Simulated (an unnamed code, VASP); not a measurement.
## Ba6Ge5N2 (Pmmn): VASP beside the unnamed code

Aim: how closely do two programs agree when they are given the same cell, functional and k mesh? The structure shown is the start of the unnamed-code relaxation below; VASP solves that cell, so the two are compared at the walk's first step.

Calculated with the unnamed code; plane waves, with VASP 6.6.1 beside it; PBEsol.

### 1. The starting structure

Symmetry: Pmmn, No. 59, orthorhombic system. Conventional cell: a = 4.201 Å, b = 19.011 Å, c = 9.701 Å, α = 90.00°, β = 90.00°, γ = 90.00°. Ba has 5 Ge at 3.35 to 3.40 Å nearest. Ba has 1 N at 2.64 Å nearest. Nearest to Ba lie 2 N at 2.91 Å. Nearest to Ba lie 4 N at 2.91 Å. Nearest to Ge lie 2 Ge at 2.60 Å. Nearest to Ge lie 2 Ge at 2.60 Å. Farther neighbours and most contacts between anions are not listed.

As a file:

```xyz
26
Lattice="4.2006 0.0000 0.0000 0.0000 19.0105 0.0000 0.0000 0.0000 9.7009" Properties=species:S:1:pos:R:3 pbc="T T T"
Ba    2.1003    9.5053    2.3799
Ba    0.0000    0.0000    7.3210
Ba    2.1003   12.9926    8.6180
Ba    2.1003    2.6585    4.5053
Ba    0.0000   12.1637    5.1956
Ba    0.0000    6.8468    5.1956
Ba    2.1003   16.3521    4.5053
Ba    2.1003    0.0000    1.5069
Ba    2.1003    6.0179    8.6180
Ba    0.0000   15.5232    1.0829
Ba    0.0000    3.4874    1.0829
Ba    0.0000    9.5053    8.1940
Ge    2.1003    5.8432    2.5196
Ge    0.0000    6.9846    1.4999
Ge    0.0000    3.6621    7.1813
Ge    2.1003    2.5207    8.2010
Ge    0.0000   12.0259    1.4999
Ge    2.1003   13.1673    2.5196
Ge    0.0000   15.3485    7.1813
Ge    0.0000    0.0000    3.9759
Ge    2.1003   16.4899    8.2010
Ge    2.1003    9.5053    5.7250
N     2.1003    7.9867    6.8619
N     2.1003   11.0238    6.8619
N     0.0000   17.4920    2.8390
N     0.0000    1.5186    2.8390
```

### 2. The unnamed code: relaxation, PBEsol

The unnamed code runs on its PAW soft_1 files.

The two programs are compared at the cell with which this relaxation starts, whose forces are those of its first step.

The input, input.yaml:

```yaml
crystal:
  lattice:
    - [4.2006312, 0.0, 0.0]
    - [0.0, 19.0105368, 0.0]
    - [0.0, 0.0, 9.7008951]
  atoms:
    - { symbol: Ba, position: [0.5, 0.5, 0.24533084] }
    - { symbol: Ba, position: [0.0, 0.0, 0.75466916] }
    - { symbol: Ba, position: [0.5, 0.68344358, 0.88836791] }
    - { symbol: Ba, position: [0.5, 0.13984131, 0.4644224] }
    - { symbol: Ba, position: [0.0, 0.63984131, 0.5355776] }
    - { symbol: Ba, position: [0.0, 0.36015869, 0.5355776] }
    - { symbol: Ba, position: [0.5, 0.86015869, 0.4644224] }
    - { symbol: Ba, position: [0.5, 0.0, 0.15534053] }
    - { symbol: Ba, position: [0.5, 0.31655642, 0.88836791] }
    - { symbol: Ba, position: [0.0, 0.81655642, 0.11163209] }
    - { symbol: Ba, position: [0.0, 0.18344358, 0.11163209] }
    - { symbol: Ba, position: [0.0, 0.5, 0.84465947] }
    - { symbol: Ge, position: [0.5, 0.30736646, 0.25972803] }
    - { symbol: Ge, position: [0.0, 0.36740642, 0.15461544] }
    - { symbol: Ge, position: [0.0, 0.19263354, 0.74027197] }
    - { symbol: Ge, position: [0.5, 0.13259358, 0.84538456] }
    - { symbol: Ge, position: [0.0, 0.63259358, 0.15461544] }
    - { symbol: Ge, position: [0.5, 0.69263354, 0.25972803] }
    - { symbol: Ge, position: [0.0, 0.80736646, 0.74027197] }
    - { symbol: Ge, position: [0.0, 0.0, 0.40985107] }
    - { symbol: Ge, position: [0.5, 0.86740642, 0.84538456] }
    - { symbol: Ge, position: [0.5, 0.5, 0.59014893] }
    - { symbol: "N", position: [0.5, 0.42011934, 0.70734477] }
    - { symbol: "N", position: [0.5, 0.57988066, 0.70734477] }
    - { symbol: "N", position: [0.0, 0.92011934, 0.29265523] }
    - { symbol: "N", position: [0.0, 0.07988066, 0.29265523] }
basis:
  ecutwfc: 420
  xc_grid: 2
hamiltonian:
  xc: pbesol
  pseudopotentials: { kind: paw, paw: { folder: soft_1 }, xc_functional: pbe }
kpoints:
  mp_grid: { grid: [9, 2, 4] }
scf:
  occupations: { method: fermi_dirac, width: 0.05 }
  max_iter: 150
output:
  forces: true
  stress: true
relax:
  f_tol: 0.01
  max_steps: 60
  cell: {}
checkpoint:
  write: "../pbesol.run"
  compress: false
  write_wavefunctions: false
  write_every: 100000
```

Command:

```bash
> dft run input.yaml --threads 4 --pin off --max-ram 6594MiB --backend cpu --events-out ev --progress --plain --runs-dir out
```

Numbers of over 12 decimals in the logs are rounded to 6 here.

Output:

```text
Engine: dft, aarch64-unknown-linux-gnu
Pseudopotentials: kind: paw
Pseudopotential: Ba, paw, valence charge 10, recommended cutoff 420 eV (normal), soft_1/Ba.paw
Pseudopotential: Ge, paw, valence charge 14, recommended cutoff 420 eV (normal), soft_1/Ge.paw
Pseudopotential: N, paw, valence charge 5, recommended cutoff 420 eV (normal), soft_1/N.paw
Functional definition: PBEsol
  exchange = pbesol_x
  correlation = pbesol_c
Crystal: 26 atoms, lattice volume = 774.677 Å³
Basis set: ecut = 420 eV, 15125 PW (Γ), exchange–correlation on 60×256×144 points (8 copies of the dense FFT grid, shifted against one another)
Bands: 168, of which v1, the nominal top of the filled ones, is band 140 counted from 1 (139 counted from 0)
Symmetry: 8 space group operations
Space group: Pmmn (ITA 59), of the structure as read, at distance tolerance 9.2e-5 Å
k-points: 30 of 72
Non-local potential: Ba, projectors of the file, l = 0: 3, l = 1: 2, l = 2: 2, l = 3: 2
Non-local potential: Ge, projectors of the file, l = 0: 2, l = 1: 2, l = 2: 3, l = 3: 1
Non-local potential: N, projectors of the file, l = 0: 2, l = 1: 2, l = 2: 1
PAW form: soft (Blöchl's): semilocal exchange-correlation on the pseudo side does not see the compensation charge
PAW frozen core: Ba, regenerated for the run's functional, and the local potential with it (the file was generated under x = pbe(κ = 0.804, μ = 0.219515), c = pbe(β = 0.066725))
PAW frozen core: Ge, regenerated for the run's functional, and the local potential with it (the file was generated under x = pbe(κ = 0.804, μ = 0.219515), c = pbe(β = 0.066725))
PAW frozen core: N, regenerated for the run's functional, and the local potential with it (the file was generated under x = pbe(κ = 0.804, μ = 0.219515), c = pbe(β = 0.066725))
PAW one-centre angular grid: Ba, 194 points (default); XC on 64 Gauss nodes
PAW one-centre angular grid: Ge, 590 points (default); XC on 64 Gauss nodes
PAW one-centre angular grid: N, 110 points (default); XC on 64 Gauss nodes
Initial density: superposition of atomic densities (chi_scale 0.1, normalization cell, long waves kept (reshape's long-wave potential 0.21 eV rms))
Initial wavefunctions: pseudopotential atomic-orbital guess
Functional: x = pbesol(κ = 0.804, μ = 0.123457), c = pbesol(β = 0.046)
SCF iter   1: F=—  HF=-114431.760987 eV  |F-HF|=—  |Δ(HF+E_count)|=         —  Δρ=4.94e-2  dr2=6.42e1  ethr=3.10e-3  ⟨swp⟩=7.8  Hψ=23736  notcnv=0  defer=94
preconditioner: auto → Kerker (q_TF=auto, 2.303 Å⁻¹)  [metal: Δε(μ)=0.011 eV  Ē_g=14.704 eV  σ=0.050 eV  W_gap=0.06  n_scr=160 (ndim 8)  ℏωp=21.3 eV  f_vac=0.000  D(μ)=14.15/eV (n_scr^D=80)]
SCF iter   2: F=—  HF=-114423.406308 eV  |F-HF|=—  |Δ(HF+E_count)|=    8.35e0  Δρ=2.42e-2  dr2=2.03e1  ethr=3.10e-3  ⟨swp⟩=3.0  Hψ=10534  notcnv=0  defer=355
SCF iter   3: F=—  HF=-114420.047345 eV  |F-HF|=—  |Δ(HF+E_count)|=    3.36e0  Δρ=9.28e-3  dr2=2.83e0  ethr=3.10e-3  ⟨swp⟩=3.7  Hψ=9999  notcnv=0  defer=363
SCF iter   4: F=—  HF=-114419.423924 eV  |F-HF|=—  |Δ(HF+E_count)|=   6.23e-1  Δρ=3.79e-3  dr2=6.50e-1  ethr=1.01e-3  ⟨swp⟩=3.4  Hψ=10441  notcnv=0  defer=377
SCF iter   5: F=—  HF=-114419.372553 eV  |F-HF|=—  |Δ(HF+E_count)|=   5.14e-2  Δρ=2.05e-3  dr2=2.00e-1  ethr=2.32e-4  ⟨swp⟩=2.8  Hψ=5589  notcnv=0  defer=382
SCF iter   6: F=—  HF=-114419.342416 eV  |F-HF|=—  |Δ(HF+E_count)|=   3.01e-2  Δρ=6.72e-4  dr2=1.57e-2  ethr=7.13e-5  ⟨swp⟩=3.2  Hψ=8310  notcnv=0  defer=382
SCF iter   7: F=—  HF=-114419.339804 eV  |F-HF|=—  |Δ(HF+E_count)|=   2.61e-3  Δρ=2.75e-4  dr2=3.32e-3  ethr=5.60e-6  ⟨swp⟩=2.2  Hψ=8956  notcnv=0  defer=373
SCF iter   8: F=—  HF=-114419.339439 eV  |F-HF|=—  |Δ(HF+E_count)|=   3.65e-4  Δρ=1.23e-4  dr2=3.16e-4  ethr=1.19e-6  ⟨swp⟩=2.0  Hψ=8567  notcnv=0  defer=373
SCF iter   9: F=—  HF=-114419.339340 eV  |F-HF|=—  |Δ(HF+E_count)|=   9.88e-5  Δρ=7.14e-5  dr2=8.97e-5  ethr=1.13e-7  ⟨swp⟩=2.1  Hψ=8724  notcnv=0  defer=372
SCF iter  10: F=—  HF=-114419.339599 eV  |F-HF|=—  |Δ(HF+E_count)|=   2.59e-4  Δρ=2.23e-5  dr2=1.40e-5  ethr=3.20e-8  ⟨swp⟩=2.0  Hψ=8701  notcnv=0  defer=372
[...]
SCF 1 converged in 14 iterations: F = -114419.339600 eV  dr2 = 1.59e-8
[...]
SCF iter   8: F=-114419.621572 eV  HF=-114419.621572 eV  |F-HF|=2.56e-8  |Δ(HF+E_count)|=   3.88e-8  Δρ=1.59e-6  dr2=5.54e-8  ethr=3.81e-11  ⟨swp⟩=4.0  Hψ=14531  notcnv=0
SCF 6 converged in 8 iterations: F = -114419.621572 eV  dr2 = 5.54e-8
relax step   6: F+E_penalty+E_count = -114419.62157165 eV  Δ(F+E_penalty+E_count) = -1.377e-3 eV  max|allowed force component| = 5.473e-3 eV/Å  Δτ_max = 0.0086 Å  P = +0.001 GPa  Ω = 735.661 Å³  energy of the carried Pulay correction = +1.229e-2 eV  (8 SCF iters, dr2 threshold 1.07e-7 eV, accepted)
Basis set: ecut = 420 eV, 14329 PW (Γ), exchange–correlation on 60×250×128 points (8 copies of the dense FFT grid, shifted against one another)
Initial wavefunctions: pseudopotential atomic-orbital guess (no wavefunctions were taken with the density)
iter 1 solved again at ethr=8.39e-7 eV; its pass at ethr=3.10e-3 eV (dr2=2.35e-3 eV) is discarded
[...]
SCF iter   6: F=—  HF=-114419.610894 eV  |F-HF|=—  |Δ(HF+E_count)|=  2.04e-10  Δρ=2.02e-7  dr2=1.84e-9  ethr=2.23e-12  ⟨swp⟩=2.0  Hψ=8427  notcnv=0
SCF iter   7: F=—  HF=-114419.610894 eV  |F-HF|=—  |Δ(HF+E_count)|=  5.82e-11  Δρ=7.59e-8  dr2=2.79e-10  ethr=1.00e-12  ⟨swp⟩=1.5  Hψ=5138  notcnv=0
SCF iter   8: F=-114419.610894 eV  HF=-114419.610894 eV  |F-HF|=8.73e-11  |Δ(HF+E_count)|=  1.46e-11  Δρ=4.70e-8  dr2=3.12e-11  ethr=1.00e-12  ⟨swp⟩=4.0  Hψ=14380  notcnv=0
SCF 7 converged in 8 iterations: F = -114419.610894 eV  dr2 = 3.12e-11
relax step   7: F+E_penalty+E_count = -114419.61089375 eV  Δ(F+E_penalty+E_count) = +1.068e-2 eV  max|allowed force component| = 5.162e-3 eV/Å  Δτ_max = 0.0000 Å  P = -0.011 GPa  Ω = 735.661 Å³  stress off target by 2.02e-2 GPa  SCF on the basis re-selected at this cell (its energy is not comparable with the rows above)  (8 SCF iters)
basis re-selected at this cell: Δ(F+E_penalty+E_count) = +1.068e-2 eV, ΔP = -0.013 GPa vs the last step (what re-selecting the basis moved, of the pressure what is left beyond the Pulay correction that the steps carried, after the strain that the cell walked since its last selection, with what the two solves' SCF thresholds leave and, on support functions, any second-order correction that the steps lacked; it is no measure of the basis error at this ecutwfc). The dense FFT grid was sized anew with the basis: this SCF ran on 30×125×64 points, the steps before it on 30×128×72, so part of this shift can come from that change (see relax.cell in the input reference). [rest of the remark cut]
SCF converged after 8 iterations
Free energy (F): -114419.610894 eV
Harris-Foulkes:  -114419.610894 eV  (|F-HF|=8.73e-11)
Internal energy: -114419.542749 eV  (E = F + TS)
E sigma→0 (E₀):  -114419.576821 eV
Entropy (-TS):   -0.068145 eV (-2.621 meV/atom)
Fermi energy:    9.080355 eV
--- Per-component energies (eV) ---
  E_band       = -1809.796761
  E_kinetic    = 3353.489752
  E_local      = -30236.647145  (includes V_loc(G=0)·N_el)
  E_nonlocal   = 3464.336733
  E_hartree    = 13799.459578
  E_xc         = -3308.849899
  E_vxc        = -2494.959475  (∫ρ·V_xc dr)
  E_paw        = -81530.150771  (= ΣΔE_a)
  E_vpaw       = -3494.939066  (= ΣTr[D̂ρ^β])
  E_aug_tail   = 0.003331  (compensation charges beyond the density's cutoff)
  E_ewald      = -19972.293353
  E_core_change = 11.109023  (= ΣΔE_core)
  E_smearing   = -0.068145  (= −TS)
  E_closure    = -0.000000  (closes the sum)
  Σ components = -114419.610894   (vs F -114419.610894, Δ=0.00e0)
--- Forces (eV/Å), atoms counted from 1 ---
  atom   1  Ba    -0.00000000     0.00000000    -0.00270636
  atom   2  Ba     0.00000000     0.00000000     0.00270636
  atom   3  Ba     0.00000000     0.00014754     0.00210010
  atom   4  Ba    -0.00000000    -0.00257377     0.00516208
  atom   5  Ba     0.00000000    -0.00257377    -0.00516208
  atom   6  Ba     0.00000000     0.00257377    -0.00516208
  atom   7  Ba    -0.00000000     0.00257377     0.00516208
  atom   8  Ba     0.00000000     0.00000000    -0.00235319
  atom   9  Ba     0.00000000    -0.00014754     0.00210010
  atom  10  Ba    -0.00000000    -0.00014754    -0.00210010
  atom  11  Ba    -0.00000000     0.00014754    -0.00210010
  atom  12  Ba    -0.00000000     0.00000000     0.00235319
  atom  13  Ge    -0.00000000    -0.00055121     0.00008094
  atom  14  Ge    -0.00000000     0.00180071    -0.00333548
  atom  15  Ge     0.00000000     0.00055121    -0.00008094
  atom  16  Ge     0.00000000    -0.00180071     0.00333548
  atom  17  Ge    -0.00000000    -0.00180071    -0.00333548
  atom  18  Ge    -0.00000000     0.00055121     0.00008094
  atom  19  Ge     0.00000000    -0.00055121    -0.00008094
  atom  20  Ge    -0.00000000     0.00000000    -0.00504655
  atom  21  Ge     0.00000000     0.00180071     0.00333548
  atom  22  Ge     0.00000000     0.00000000     0.00504655
  atom  23  N     -0.00000000    -0.00345462     0.00062293
  atom  24  N     -0.00000000     0.00345462     0.00062293
  atom  25  N      0.00000000    -0.00345462    -0.00062293
  atom  26  N      0.00000000     0.00345462    -0.00062293
  max |Σ_I F_I| component: 9.76e-19 eV/Å
--- Stress (GPa, compression-positive) ---
       -0.019576      -0.000000       0.000000
       -0.000000       0.006698       0.000000
        0.000000       0.000000      -0.020201
  P = ⅓ Tr σ = -0.0110 GPa (-0.110 kbar)
--- Relaxed structure (6 steps of the walk, 5 accepted, 1 SCFs on fresh bases) ---
  F+E_penalty+E_count = -114419.61089375 eV   max|allowed force component| = 5.162e-3 eV/Å   (the final SCF, on the basis selected at the relaxed cell)
  cell:  # Å, volume = 735.6610 Å³
    - [4.135440, 0.0, 0.0]
    - [0.0, 18.659080, 0.0]
    - [0.0, 0.0, 9.533796]
  atoms:
    - { symbol: Ba, position: [0.500000, 0.500000, 0.242998] }
    - { symbol: Ba, position: [0, 0, 0.757002] }
    - { symbol: Ba, position: [0.500000, 0.683162, 0.887988] }
    - { symbol: Ba, position: [0.500000, 0.139941, 0.463102] }
    - { symbol: Ba, position: [0, 0.639941, 0.536898] }
    - { symbol: Ba, position: [0, 0.360059, 0.536898] }
    - { symbol: Ba, position: [0.500000, 0.860059, 0.463102] }
    - { symbol: Ba, position: [0.500000, 0, 0.155975] }
    - { symbol: Ba, position: [0.500000, 0.316838, 0.887988] }
    - { symbol: Ba, position: [0, 0.816838, 0.112012] }
    - { symbol: Ba, position: [0, 0.183162, 0.112012] }
    - { symbol: Ba, position: [0, 0.500000, 0.844025] }
    - { symbol: Ge, position: [0.500000, 0.307627, 0.261149] }
    - { symbol: Ge, position: [0, 0.367910, 0.153743] }
    - { symbol: Ge, position: [0, 0.192373, 0.738851] }
    - { symbol: Ge, position: [0.500000, 0.132090, 0.846257] }
    - { symbol: Ge, position: [0, 0.632090, 0.153743] }
    - { symbol: Ge, position: [0.500000, 0.692373, 0.261149] }
    - { symbol: Ge, position: [0, 0.807627, 0.738851] }
    - { symbol: Ge, position: [0, 0, 0.412917] }
    - { symbol: Ge, position: [0.500000, 0.867910, 0.846257] }
    - { symbol: Ge, position: [0.500000, 0.500000, 0.587083] }
    - { symbol: N, position: [0.500000, 0.418965, 0.707928] }
    - { symbol: N, position: [0.500000, 0.581035, 0.707928] }
    - { symbol: N, position: [0, 0.918965, 0.292072] }
    - { symbol: N, position: [0, 0.081035, 0.292072] }
```

Wall time 8.8 min (4 threads of Arm Neoverse V2, shared host); peak memory 4.6 GiB.

In the SCF lines HF is the Harris–Foulkes energy and dr2 the Hartree energy of the density residual, in eV; the loop may stop once dr2 is under the threshold and the program's other checks hold. Hψ counts applications of the Hamiltonian.

(Part 1 of 2 ends here.)

[Lines on the potential files, build, host, timing and source positions are cut from VASP's logs without a mark.]

[Logs are printed without paths, hosts, clocks, repeated set-up lines and the standing remarks that a program may print on its own settings, such as how far it seeks lower states.]

[Hosts, paths, dates, database ids (printed as entryN), source tags and the programs' standing remarks are cut or masked in the printed files.]

[VASP runs that did not converge can be left out without a line of their own.]
